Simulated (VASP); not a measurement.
# MgInCu4 (F-43m) in VASP: relaxation of the atoms with r2SCAN

Aim: the relaxation of the atoms of MgInCu4 with r2SCAN.

Everything below comes from runs of VASP 6.6.1. Logs are shortened: lines on timing, memory, paths and dates and some standing lists are left out, and cuts for length are marked.

## 1. The cell of the first run

It takes space group F-43m (No. 216, cubic). Conventional cell: a = 6.988 Å, b = 6.988 Å, c = 6.988 Å, α = 90.00°, β = 90.00°, γ = 90.00°. Mg (site symmetry -43m) has 12 Cu at 2.90 Å and 4 In at 3.03 Å within 3.8 Å. Within 3.8 Å of In (site symmetry -43m) lie 12 Cu at 2.90 Å and 4 Mg at 3.03 Å. Within 3.3 Å of Cu (site symmetry 3m) lie 6 Cu at 2.47 Å and 3 Mg at 2.90 Å and 3 In at 2.90 Å.

## 2. Relaxation of the atoms, r2SCAN

POSCAR

```
MgInCu4
1.0
    0.0000000000      3.4938179300      3.4938179300
    3.4938179300      0.0000000000      3.4938179300
    3.4938179300      3.4938179300      0.0000000000
Mg In Cu
1 1 4
Direct
    0.0000000000      0.0000000000      0.0000000000
    0.2500000000      0.2500000000      0.2500000000
    0.6252178000      0.6252178000      0.6252178000
    0.1243466000      0.6252178000      0.6252178000
    0.6252178000      0.6252178000      0.1243466000
    0.6252178000      0.1243466000      0.6252178000
```

INCAR.step1

```
SYSTEM = MgInCu4
ALGO = Normal
EDIFF = 1E-4
ENCUT = 520
GGA = PE
ISMEAR = -1
KPAR = 4
LASPH = .TRUE.
LCHARG = .FALSE.
LREAL = .FALSE.
LWAVE = .TRUE.
NELM = 60
PREC = Accurate
SIGMA = 0.1
```

INCAR.step2

```
SYSTEM = MgInCu4
ALGO = Normal
EDIFF = 1E-6
EDIFFG = -0.01
ENCUT = 520
IBRION = 2
ISIF = 2
ISMEAR = -1
ISTART = 1
KPAR = 4
LASPH = .TRUE.
LCHARG = .FALSE.
LMIXTAU = .TRUE.
LREAL = .FALSE.
LWAVE = .FALSE.
METAGGA = R2SCAN
NELM = 60
NSW = 50
PREC = Accurate
SIGMA = 0.1
```

KPOINTS

```
k-points
0
G
  8 8 8
  0 0 0
```

Potentials or basis: VASP PAW PBE potentials, release 64 (Mg, In_d, Cu).

Run with:

```bash
$ cat potpaw_PBE.64/Mg/POTCAR potpaw_PBE.64/In_d/POTCAR potpaw_PBE.64/Cu/POTCAR > POTCAR
$ cp INCAR.step1 INCAR
$ mpirun -np 4 vasp_std > vasp.out
$ cp INCAR.step2 INCAR
$ mpirun -np 4 vasp_std > vasp.out
```

OUTCAR:

```text
SYSTEM = MgInCu4
   EDIFF = 1E-6
   EDIFFG = -0.01
   ENCUT = 520
   IBRION = 2
   ISIF = 2
   ISMEAR = -1
   ISTART = 1
   LASPH = .TRUE.
   LREAL = .FALSE.
   METAGGA = R2SCAN
   NELM = 60
   NSW = 50
   PREC = Accurate

 ion  position               nearest neighbor table
   1  0.000  0.000  0.000-   4 2.90   5 2.90   6 2.90   3 2.90   3 2.90   3 2.90   6 2.90   4 2.90
                             6 2.90   5 2.90   4 2.90   5 2.90   2 3.03   2 3.03   2 3.03   2 3.03
   2  0.250  0.250  0.250-   4 2.90   6 2.90   4 2.90   5 2.90   5 2.90   6 2.90   3 2.90   3 2.90
                             3 2.90   4 2.90   5 2.90   6 2.90   1 3.03   1 3.03   1 3.03   1 3.03
   3  0.625  0.625  0.625-   4 2.47   5 2.47   6 2.47   5 2.47   6 2.47   4 2.47   1 2.90   1 2.90
                             1 2.90   2 2.90   2 2.90   2 2.90
   4  0.124  0.625  0.625-   3 2.47   5 2.47   6 2.47   3 2.47   5 2.47   6 2.47   1 2.90   1 2.90
                             1 2.90   2 2.90   2 2.90   2 2.90
   5  0.625  0.625  0.124-   3 2.47   4 2.47   6 2.47   3 2.47   6 2.47   4 2.47   1 2.90   1 2.90
                             1 2.90   2 2.90   2 2.90   2 2.90
   6  0.625  0.124  0.625-   3 2.47   4 2.47   5 2.47   5 2.47   3 2.47   4 2.47   1 2.90   1 2.90
                             1 2.90   2 2.90   2 2.90   2 2.90

  LATTYP: Found a face centered cubic cell.
 ALAT       =     6.9876358600

  Lattice vectors:

 A1 = (   0.0000000000,   3.4938179300,   3.4938179300)
 A2 = (   3.4938179300,   0.0000000000,   3.4938179300)
 A3 = (   3.4938179300,   3.4938179300,   0.0000000000)

Analysis of symmetry for initial positions (statically):
=====================================================================
 Subroutine PRICEL returns:
 Original cell was already a primitive cell.

 Routine SETGRP: Setting up the symmetry group for a
 face centered cubic supercell.

 Subroutine GETGRP returns: Found 24 space group operations
 (whereof 24 operations were pure point group operations)
 out of a pool of 48 trial point group operations.

The static configuration has the point symmetry T_d .

Analysis of symmetry for dynamics (positions and initial velocities):
=====================================================================
 Subroutine PRICEL returns:
 Original cell was already a primitive cell.

 Routine SETGRP: Setting up the symmetry group for a
 face centered cubic supercell.

 Subroutine GETGRP returns: Found 24 space group operations
 (whereof 24 operations were pure point group operations)
 out of a pool of 48 trial point group operations.

The dynamic configuration has the point symmetry T_d .

 Subroutine INISYM returns: Found 24 space group operations
 (whereof 24 operations are pure point group operations),
 and found     1 'primitive' translations

----------------------------------------------------------------------------------------

                                     Primitive cell

  volume of cell :      85.2964

  direct lattice vectors                    reciprocal lattice vectors
     0.000000000  3.493817930  3.493817930    -0.143109919  0.143109919  0.143109919
     3.493817930  0.000000000  3.493817930     0.143109919 -0.143109919  0.143109919
     3.493817930  3.493817930  0.000000000     0.143109919  0.143109919 -0.143109919

  length of vectors
     4.941004701  4.941004701  4.941004701     0.247873650  0.247873650  0.247873650

  position of ions in fractional coordinates (direct lattice)
     0.000000000  0.000000000  0.000000000
     0.250000000  0.250000000  0.250000000
     0.625217800  0.625217800  0.625217800
     0.124346600  0.625217800  0.625217800
     0.625217800  0.625217800  0.124346600
     0.625217800  0.124346600  0.625217800

  ion indices of the primitive-cell ions
   primitive index   ion index
                 1           1
                 2           2
                 3           3
                 4           4
                 5           5
                 6           6

----------------------------------------------------------------------------------------

 KPOINTS: k-points

Automatic generation of k-mesh.
 Grid dimensions read from file:
 generate k-points for:    8    8    8

 Generating k-lattice:
[... 45 lines left out ...]
   number of dos      NEDOS =    301   number of ions     NIONS =      6
   total plane-waves  NPLWV =  64000
   dimension x,y,z NGX =    40 NGY =   40 NGZ =   40
   dimension x,y,z NGXF=    80 NGYF=   80 NGZF=   80
   ions per type =               1   1   4
   NGX,Y,Z   is equivalent  to a cutoff of  13.46, 13.46, 13.46 a.u.
   NGXF,Y,Z  is equivalent  to a cutoff of  26.92, 26.92, 26.92 a.u.
 SYSTEM =  MgInCu4
   PREC   = accura    normal or accurate (medium, high low for compatibility)
   ISTART =      1    job   : 0-new  1-cont  2-samecut
   ICHARG =      0    charge: 1-file 2-atom 10-const
   ISPIN  =      1    spin polarized calculation?
   LNONCOLLINEAR =      F non collinear calculations
   LSORBIT =      F    spin-orbit coupling
   LASPH  =      T    aspherical Exc in radial PAW
   ENCUT  =  520.0 eV  38.22 Ry    6.18 a.u.   9.19  9.19  9.19*2*pi/ulx,y,z
   NELM   =     60;   NELMIN=  2; NELMDL=  0     # of ELM steps
   EDIFF  = 0.1E-05   stopping-criterion for ELM
   LREAL  =      F    real-space projection
   EDIFFG = -.1E-01   stopping-criterion for IOM
   NSW    =     50    number of steps for IOM
   IBRION =      2    ionic relax: 0-MD 1-quasi-New 2-CG
   NFREE  =      1    steps in history (QN), initial steepest desc. (CG)
   ISIF   =      2    stress and relaxation
   ISYM   =      2    0-nonsym 1-usesym 2-fastsym
   POTIM  = 0.5000    time-step for ionic-motion
   TEBEG  =    0.0;   TEEND  =   0.0 temperature during run
   PSTRESS=    0.0 pullay stress
   NELECT =      59.0000    total number of electrons
   NUPDOWN=      -1.0000    fix difference up-down
   EMIN   =  10.00;   EMAX   =-10.00  energy-range for DOS
   EFERMI =   0.00;   METHOD = LEGACY
   ISMEAR =    -1;   SIGMA  =   0.10  broadening in eV -4-tet -1-fermi 0-gaus
   EFERMI_NEDOS =   21; number of points for ismear=-14 and -15
   IALGO  =     38    algorithm
   IMIX   =      4    mixing-type and parameters
     AMIX     =   0.40;   BMIX     =  1.00
     AMIX_MAG =   1.60;   BMIX_MAG =  1.00
  volume/ion in A,a.u.               =      14.22        95.93
  Fermi-wavevector in a.u.,A,eV,Ry     =   1.447822  2.735987 28.520385  2.096189
  Thomas-Fermi vector in A             =   2.565733
   LORBIT       =      0    0 simple, 1 ext, 2 COOP (PROOUT), +10 PAW based schemes
   METAGGA = R2SCAN    functional components
   LHFCALC =     F    Hartree Fock is set to
   AEXX    =    0.0000 exact exchange contribution
   IVDW    =     0    specifies the selected vdW correction
   LEPSILON=     F    determine dielectric tensor
   LRPA    =     F    only Hartree local field effects (RPA)
 conjugate gradient relaxation of ions
 non-spin polarized calculation
  energy-cutoff  :      520.00
  volume of cell :       85.30
 maximum number of plane-waves:      2332
 NGX is ok and might be reduce to    40
   NGX = 19   NGY = 19   NGZ = 19

--------------------------------------- Ionic step        1  -------------------------------------------

 number of electron      58.9999956 magnetization

 Free energy of the ion-electron system (eV)
  ---------------------------------------------------
  ext. energy  EPLUGINS =         0.00000000
  ---------------------------------------------------
  free energy    TOTEN  =       -70.81821344 eV

  energy without entropy =      -70.75736818  energy(sigma->0) =      -70.78779081

------------------------ aborting loop because EDIFF is reached ----------------------------------------

  FORCE on cell =-STRESS in cart. coord.  units (eV):
  Direction    XX          YY          ZZ          XY          YZ          ZX
  --------------------------------------------------------------------------------------
  -------------------------------------------------------------------------------------
  Total        0.0804844      0.0804844      0.0804844     -0.0000000      0.0000000     -0.0000000
  in kB        1.5117892      1.5117892      1.5117892     -0.0000000      0.0000000     -0.0000000
  external PRESSURE =       1.5117892 kB  Pullay stress =       0.0000000 kB

 VOLUME and BASIS-vectors are now :
 -----------------------------------------------------------------------------
  energy-cutoff  :      520.00
  volume of cell :       85.30
      direct lattice vectors                 reciprocal lattice vectors
     0.000000000  3.493817930  3.493817930    -0.143109919  0.143109919  0.143109919
     3.493817930  0.000000000  3.493817930     0.143109919 -0.143109919  0.143109919
     3.493817930  3.493817930  0.000000000     0.143109919  0.143109919 -0.143109919

 POSITION                                       TOTAL-FORCE (eV/Angst)
 -----------------------------------------------------------------------------------
      0.00000      0.00000      0.00000        -0.000000     -0.000000     -0.000000
      1.74691      1.74691      1.74691        -0.000000     -0.000000     -0.000000
      4.36879      4.36879      4.36879         0.009845      0.009845      0.009845
      4.36879      2.61884      2.61884         0.009845     -0.009845     -0.009845
      2.61884      2.61884      4.36879        -0.009845     -0.009845      0.009845
      2.61884      4.36879      2.61884        -0.009845      0.009845     -0.009845
 -----------------------------------------------------------------------------------
    total drift:                               -0.000020     -0.000020     -0.000021

  FREE ENERGIE OF THE ION-ELECTRON SYSTEM (eV)
  ---------------------------------------------------
  free  energy   TOTEN  =       -70.8182134383 eV

  energy  without entropy=      -70.7573681761  energy(sigma->0) =      -70.78779081

--------------------------------------- Ionic step        2  -------------------------------------------

 number of electron      58.9999956 magnetization

 Free energy of the ion-electron system (eV)
  ---------------------------------------------------
  ext. energy  EPLUGINS =         0.00000000
  ---------------------------------------------------
  free energy    TOTEN  =       -70.81824194 eV

  energy without entropy =      -70.75737942  energy(sigma->0) =      -70.78781068

 E-fermi :   7.3498     XC(G=0): -12.7072

 val. band max:        7.3367467119   @ k =  -0.2500   0.1250   0.0000
 cond. band min:       7.3843714773   @ k =  -0.3750   0.5000   0.1250
 fundamental gap:      0.0476247655
 Fermi energy:         7.3497585022

 k-point     1 :       0.0000    0.0000    0.0000
  band No.  band energies     occupation
      1      -7.6295      2.00000
      2      -7.6295      2.00000
      3      -7.6295      2.00000
      4      -7.6118      2.00000
      5      -7.6118      2.00000
      6      -2.6849      2.00000
[... 901 lines left out ...]
     34      11.6696      0.00000
     35      12.7946      0.00000

 [... further k-points ...]

------------------------ aborting loop because EDIFF is reached ----------------------------------------

  FORCE on cell =-STRESS in cart. coord.  units (eV):
  Direction    XX          YY          ZZ          XY          YZ          ZX
  --------------------------------------------------------------------------------------
  -------------------------------------------------------------------------------------
  Total        0.0753874      0.0753874      0.0753874      0.0000000      0.0000000      0.0000000
  in kB        1.4160505      1.4160505      1.4160505      0.0000000      0.0000000      0.0000000
  external PRESSURE =       1.4160505 kB  Pullay stress =       0.0000000 kB

 VOLUME and BASIS-vectors are now :
 -----------------------------------------------------------------------------
  energy-cutoff  :      520.00
  volume of cell :       85.30
      direct lattice vectors                 reciprocal lattice vectors
     0.000000000  3.493817930  3.493817930    -0.143109919  0.143109919  0.143109919
     3.493817930  0.000000000  3.493817930     0.143109919 -0.143109919  0.143109919
     3.493817930  3.493817930  0.000000000     0.143109919  0.143109919 -0.143109919

 POSITION                                       TOTAL-FORCE (eV/Angst)
 -----------------------------------------------------------------------------------
      6.98764      6.98764      6.98764        -0.000000     -0.000000     -0.000000
      1.74691      1.74691      1.74691        -0.000000     -0.000000     -0.000000
      4.36927      4.36927      4.36927         0.003822      0.003822      0.003822
      4.36927      2.61837      2.61837         0.003822     -0.003822     -0.003822
      2.61837      2.61837      4.36927        -0.003822     -0.003822      0.003822
      2.61837      4.36927      2.61837        -0.003822      0.003822     -0.003822
 -----------------------------------------------------------------------------------
    total drift:                               -0.000020     -0.000020     -0.000020

  FREE ENERGIE OF THE ION-ELECTRON SYSTEM (eV)
  ---------------------------------------------------
  free  energy   TOTEN  =       -70.8182419398 eV

  energy  without entropy=      -70.7573794183  energy(sigma->0) =      -70.78781068

 reached required accuracy - stopping structural energy minimisation
```

Wall time 3.3 min (4 MPI ranks of AMD EPYC 7R13 (Zen 3), shared host); peak memory 0.29 GiB.

What came out:

* Free energy: -70.8182 eV
* Energy gained by relaxing: 0.0 meV/atom
* Ionic steps: 2
* Pressure after relaxing: 0.1 GPa
* Largest force after relaxing: 0.007 eV/Å
* Band gap on the k mesh: zero (an odd number of electrons rules out a gap without spin polarisation)

Forces in eV/Å, atoms in the order of the input:
```
Mg   0.000  0.000  0.000
In   0.000  0.000  0.000
Cu   0.004  0.004  0.004
Cu   0.004 -0.004 -0.004
Cu  -0.004 -0.004  0.004
Cu  -0.004  0.004 -0.004
```

Final structure:
```
Mg In Cu
1.0
     0.00000    3.49382    3.49382
     3.49382    0.00000    3.49382
     3.49382    3.49382    0.00000
Mg In Cu
1 1 4
Direct
  0.00000 0.00000 0.00000
  0.25000 0.25000 0.25000
  0.62529 0.62529 0.62529
  0.12414 0.62529 0.62529
  0.62529 0.62529 0.12414
  0.62529 0.12414 0.62529
```

Caveat: the PAW data sets were made with another functional, which shifts forces and pressure a little; spin-orbit coupling is left out, which moves the levels of the heavy elements.

The gap in the log of VASP goes by the Fermi energy; the results here count the filled bands.